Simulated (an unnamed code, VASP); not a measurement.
## LiLaSO (P4/nmm): VASP beside the unnamed code

Wanted: the spread between two codes on one cell, functional and k mesh. The two relaxations start from unlike cells of this crystal (the structure described is the unnamed code's start), so only their ends are compared.

Program: the unnamed code. Level of theory: plane waves, with VASP 6.6.1 beside it; PBEsol. Results are calculated unless marked as measured.

## Step 1: The structure

Symmetry: P4/nmm, No. 129, tetragonal system. The conventional cell has a = 4.021 Å, b = 4.021 Å, c = 8.772 Å, α = 90.00°, β = 90.00°, γ = 90.00°. Nearest to Li lie 4 S at 2.46 Å. La has 4 O at 2.36 Å nearest. Nearest to S lie 4 Li at 2.46 Å. Nearest to O lie 4 La at 2.36 Å. Farther neighbours and most contacts between anions are not listed.

## Step 2: VASP: relaxation of cell and atoms, PBEsol

The relaxed volume is the usual yardstick between codes: in a stiff, nearly cubic crystal its relative difference is about their pressure difference at one cell divided by the bulk modulus.

Lines of VASP's logs that name or quote its potential files are left out.

The input, INCAR:

```
SYSTEM = LiLaSO
PREC = Accurate
ENCUT = 750
EDIFF = 1E-07
NELM = 200
ISMEAR = 0
SIGMA = 0.01
LREAL = .FALSE.
ALGO = Normal
GGA = PS
NBANDS = 34
LASPH = .TRUE.
LORBIT = 11
LWAVE = .FALSE.
LCHARG = .FALSE.
ISIF = 3
IBRION = 2
NSW = 80
EDIFFG = -0.005
GGA_COMPAT = .FALSE.
NELMIN = 4
EFERMI = MIDGAP
LMAXMIX = 6
KPAR = 2
```

The input, POSCAR:

```
LiLaSO
1.0
    3.9729547901      0.0000000000      0.0000000000
    0.0000000000      3.9729547901      0.0000000000
    0.0000000000      0.0000000000      8.6349909811
Li La S O
2 2 2 2
Direct
    0.5000000000      0.5000000000      0.5000000000
    0.0000000000      0.0000000000      0.5000000000
    0.0000000000      0.5000000000      0.8560669648
    0.5000000000      0.0000000000      0.1439330352
    0.5000000000      0.0000000000      0.6631133715
    0.0000000000      0.5000000000      0.3368866285
    0.0000000000      0.0000000000      0.0000000000
    0.5000000000      0.5000000000      0.0000000000
```

The input, KPOINTS:

```
Automatic mesh
0
Gamma
7 7 3
0 0 0
```

Potentials, in the order of the species: Li_sv, La, S and O (PBE family, release 64).

Started as:

```bash
$ mpirun -np 2 vasp_std
```

Numbers of over 12 decimals in the logs are rounded to 6 here.

The log of the run:

```text
[banner, memory and clock lines left out]
running    2 mpi-ranks, on    1 nodes
 distrk:  each k-point on    1 cores,    2 groups
 distr:  one band on    1 cores,    1 groups

 POSCAR found type information on POSCAR LiLaS O
 POSCAR found :  4 types and       8 ions
|                                                                             |
|               ----> ADVICE to this user running VASP <----                  |
|                                                                             |
|     You enforced a specific xc type in the INCAR file but a different       |
|     [... a line on the potential file left out ...]
|     I HOPE YOU KNOW WHAT YOU ARE DOING!                                     |
|                                                                             |

 LDA part: xc-table for (Slater+PW92), standard interpolation
 POSCAR, INCAR and KPOINTS ok, starting setup
 FFT: planning ... GRIDC
 FFT: planning ... GRID_SOFT
 FFT: planning ... GRID
 WAVECAR not read
 entering main loop
       N       E                     dE             d eps       ncg     rms          rms(c)
DAV:   1     0.651205478983E+03    0.65121E+03   -0.25263E+04  1360   0.273E+03
DAV:   2     0.142559146354E+03   -0.50865E+03   -0.48115E+03  1664   0.456E+02
DAV:   3    -0.255321986705E+02   -0.16809E+03   -0.16149E+03  2240   0.231E+02
DAV:   4    -0.546864626019E+02   -0.29154E+02   -0.28204E+02  2326   0.967E+01
DAV:   5    -0.579537537344E+02   -0.32673E+01   -0.32625E+01  2454   0.335E+01    0.142E+01
DAV:   6    -0.538327950525E+02    0.41210E+01   -0.41323E+01  2488   0.352E+01    0.748E+00
DAV:   7    -0.539932241511E+02   -0.16043E+00   -0.50453E+00  2320   0.159E+01    0.419E+00
DAV:   8    -0.539962998294E+02   -0.30757E-02   -0.11880E+00  2616   0.850E+00    0.141E+00
DAV:   9    -0.539746108776E+02    0.21689E-01   -0.23448E-01  2240   0.309E+00    0.417E-01
DAV:  10    -0.539786173101E+02   -0.40064E-02   -0.41855E-02  2344   0.151E+00    0.259E-01
DAV:  11    -0.539785458254E+02    0.71485E-04   -0.44984E-03  2464   0.467E-01    0.145E-01
DAV:  12    -0.539787230485E+02   -0.17722E-03   -0.16082E-03  2304   0.278E-01    0.476E-02
DAV:  13    -0.539787013062E+02    0.21742E-04   -0.42512E-04  2376   0.140E-01    0.173E-02
DAV:  14    -0.539787110474E+02   -0.97412E-05   -0.10610E-04  2216   0.635E-02    0.121E-02
DAV:  15    -0.539787143386E+02   -0.32913E-05   -0.41195E-05  2456   0.442E-02    0.836E-03
DAV:  16    -0.539787134567E+02    0.88196E-06   -0.84365E-06  2400   0.198E-02    0.483E-03
DAV:  17    -0.539787134661E+02   -0.93910E-08   -0.67372E-06  2256   0.145E-02    0.237E-03
DAV:  18    -0.539787135690E+02   -0.10298E-06   -0.21236E-06  2624   0.966E-03    0.152E-03
DAV:  19    -0.539787135297E+02    0.39292E-07   -0.58840E-07  1880   0.486E-03
   1 F= -.53978714E+02 E0= -.53978714E+02  d E =-.539787E+02
[...]
2 F= -.53978728E+02 E0= -.53978728E+02  d E =-.147428E-04
[...]
3 F= -.53978729E+02 E0= -.53978729E+02  d E =-.152474E-04
[...]
4 F= -.53978730E+02 E0= -.53978730E+02  d E =-.163325E-04
 curvature:  -1.04 expect dE=-0.223E-04 dE for cont linesearch -0.225E-07
 trial: gam= 1.13566 g(F)=  0.729E-05 g(S)=  0.141E-04 ort = 0.629E-06 (trialstep = 0.427E+00)
 search vector abs. value=  0.464E-04
 bond charge predicted
       N       E                     dE             d eps       ncg     rms          rms(c)
DAV:   1    -0.539787372414E+02   -0.73917E-05   -0.72710E-04  2470   0.320E-01    0.165E-02
DAV:   2    -0.539787376766E+02   -0.43519E-06   -0.58452E-05  2156   0.491E-02    0.957E-03
DAV:   3    -0.539787359908E+02    0.16858E-05   -0.94087E-06  2600   0.239E-02    0.442E-03
DAV:   4    -0.539787358859E+02    0.10493E-06   -0.17715E-06  2576   0.914E-03    0.211E-03
DAV:   5    -0.539787359493E+02   -0.63383E-07   -0.18370E-07  1416   0.382E-03
   5 F= -.53978736E+02 E0= -.53978736E+02  d E =-.608706E-05
 trial-energy change:   -0.000006  1 .order   -0.000007   -0.000009   -0.000005
 step:   0.8394(harm=  0.8394)  dis= 0.00050  next Energy=   -53.978739 (dE=-0.929E-05)
 reached required accuracy - stopping structural energy minimisation
```

Parts of OUTCAR (step 2):

```text
ion  position               nearest neighbor table
   1  0.500  0.500  0.500-   5 2.44   6 2.44   5 2.44   6 2.44
   2  0.000  0.000  0.500-   5 2.44   6 2.44   6 2.44   5 2.44
   3  0.000  0.500  0.856-   7 2.34   8 2.34   7 2.34   8 2.34
   4  0.500  0.000  0.144-   7 2.34   8 2.34   8 2.34   7 2.34
   5  0.500  0.000  0.663-   1 2.44   2 2.44   1 2.44   2 2.44
   6  0.000  0.500  0.337-   1 2.44   2 2.44   2 2.44   1 2.44
   7  0.000  0.000  0.000-   3 2.34   4 2.34   3 2.34   4 2.34
   8  0.500  0.500  0.000-   3 2.34   4 2.34   4 2.34   3 2.34

  LATTYP: Found a simple tetragonal cell.
 ALAT       =     3.9729547901
 C/A-ratio  =     2.1734430512

 Subroutine GETGRP returns: Found 16 space group operations
 (whereof  8 operations were pure point group operations)

The static configuration has the point symmetry D_2d.
 The point group associated with its full space group is D_4h.

 Found     20 irreducible k-points:

   k-points           NKPTS =     20   k-points in BZ     NKDIM =     20   number of bands    NBANDS=     34

   dimension x,y,z NGX =    36 NGY =   36 NGZ =   80
   dimension x,y,z NGXF=    72 NGYF=   72 NGZF=  160

   ENCUT  =  750.0 eV  55.12 Ry    7.42 a.u.   8.87  8.87 19.28*2*pi/ulx,y,z

   NELECT =      52.0000    total number of electrons

 k-points in reciprocal lattice and weights: Automatic mesh
   0.00000000  0.00000000  0.00000000       0.007
   0.14285714  0.00000000  0.00000000       0.027
   0.28571429  0.00000000  0.00000000       0.027
   0.42857143  0.00000000  0.00000000       0.027
   0.14285714  0.14285714  0.00000000       0.027
   0.28571429  0.14285714  0.00000000       0.054
   0.42857143  0.14285714  0.00000000       0.054
   0.28571429  0.28571429  0.00000000       0.027
   0.42857143  0.28571429  0.00000000       0.054
[...]
0.42857143  0.28571429  0.33333333       0.109
   0.42857143  0.42857143  0.33333333       0.054

 average (electrostatic) potential at core
       1 -57.8044       2 -57.8044       3 -96.4595       4 -96.4595       5 -84.5287
       6 -84.5287       7 -68.5456       8 -68.5456

 E-fermi :   6.4761

 k-point     1 :       0.0000    0.0000    0.0000
  band No.  band energies     occupation
    ...
     22       3.8880      2.00000
     23       3.8880      2.00000
     24       4.8706      2.00000
     25       4.9391      2.00000
     26       4.9391      2.00000
     27       8.0130      0.00000
     28       8.2927      0.00000
     29       8.7871      0.00000
     30       9.2468      0.00000
     31       9.4208      0.00000
    ...

 k-point     2 :       0.1429    0.0000    0.0000
  band No.  band energies     occupation
    ...
     22       3.7341      2.00000
     23       3.8995      2.00000
     24       4.3977      2.00000
     25       4.7935      2.00000
     26       4.8853      2.00000
     27       8.3015      0.00000
     28       8.6456      0.00000
     29       8.9240      0.00000
     30       9.4851      0.00000
     31       9.5166      0.00000
    ...

 k-point     3 :       0.2857    0.0000    0.0000
  band No.  band energies     occupation
    ...
     22       3.4532      2.00000
     23       3.9693      2.00000
     24       4.1871      2.00000
     25       4.4846      2.00000
     26       4.7171      2.00000
     27       8.6055      0.00000
     28       9.0338      0.00000
     29       9.3596      0.00000
     30       9.3746      0.00000
     31       9.3826      0.00000
    ...

  Total        0.0194082      0.0194082     -0.0020159      0.0000000      0.0000000     -0.0000000
  in kB        0.2283059      0.2283059     -0.0237134      0.0000000      0.0000000     -0.0000000
  external PRESSURE =       0.1442995 kB  Pullay stress =       0.0000000 kB

  energy-cutoff  :      750.00
  volume of cell :      136.20
      direct lattice vectors                 reciprocal lattice vectors
     3.972735617  0.000000000 -0.000000000     0.251715718  0.000000000  0.000000000
     0.000000000  3.972735617  0.000000000     0.000000000  0.251715718  0.000000000
    -0.000000000  0.000000000  8.629764378     0.000000000  0.000000000  0.115878019

 POSITION                                       TOTAL-FORCE (eV/Angst)
 -----------------------------------------------------------------------------------
      1.98637      1.98637      4.31488         0.000000     -0.000000      0.000000
     -0.00000      0.00000      4.31488         0.000000      0.000000      0.000000
     -0.00000      1.98637      7.38718         0.000000      0.000000     -0.004648
      1.98637      0.00000      1.24258        -0.000000     -0.000000      0.004648
      1.98637      0.00000      5.72255         0.000000     -0.000000     -0.001086
     -0.00000      1.98637      2.90721        -0.000000     -0.000000      0.001086
     -0.00000      0.00000      0.00000        -0.000000      0.000000      0.000000
      1.98637      1.98637     -0.00000        -0.000000     -0.000000      0.000000
 -----------------------------------------------------------------------------------
    total drift:                                0.000000      0.000000      0.000000

  FREE ENERGIE OF THE ION-ELECTRON SYSTEM (eV)
  ---------------------------------------------------
  free  energy   TOTEN  =       -53.9787359493 eV

  energy  without entropy=      -53.9787359493  energy(sigma->0) =      -53.97873595

 reached required accuracy - stopping structural energy minimisation

 total charge
# of ion       s       p       d       f       tot
--------------------------------------------------
    1        2.026   0.073   0.000   0.000   2.099
    2        2.026   0.073   0.000   0.000   2.099
    3        2.038   5.664   0.676   0.248   8.625
    4        2.038   5.664   0.676   0.248   8.625
    5        1.307   2.431   0.000   0.000   3.737
    6        1.307   2.431   0.000   0.000   3.737
    7        1.563   3.466   0.000   0.000   5.029
    8        1.563   3.466   0.000   0.000   5.029
--------------------------------------------------
tot         13.866  23.268   1.352   0.495  38.981

[... 3 further parts left out ...]
```

The PAW data sets were made with PBE, which is usual practice but a small mismatch for other functionals. The run keeps the 16 symmetry operations of its start, so it cannot find a distortion of lower symmetry.

(Continued in part 2 of 2.)

[Lines on the potential files, build, host, timing and source positions are cut from VASP's logs without a mark.]

[Logs are printed without paths, hosts, clocks, repeated set-up lines and the standing remarks that a program may print on its own settings, such as how far it seeks lower states.]

[Hosts, paths, dates, database ids (printed as entryN), source tags and the programs' standing remarks are cut or masked in the printed files.]

[VASP runs that did not converge can be left out without a line of their own.]
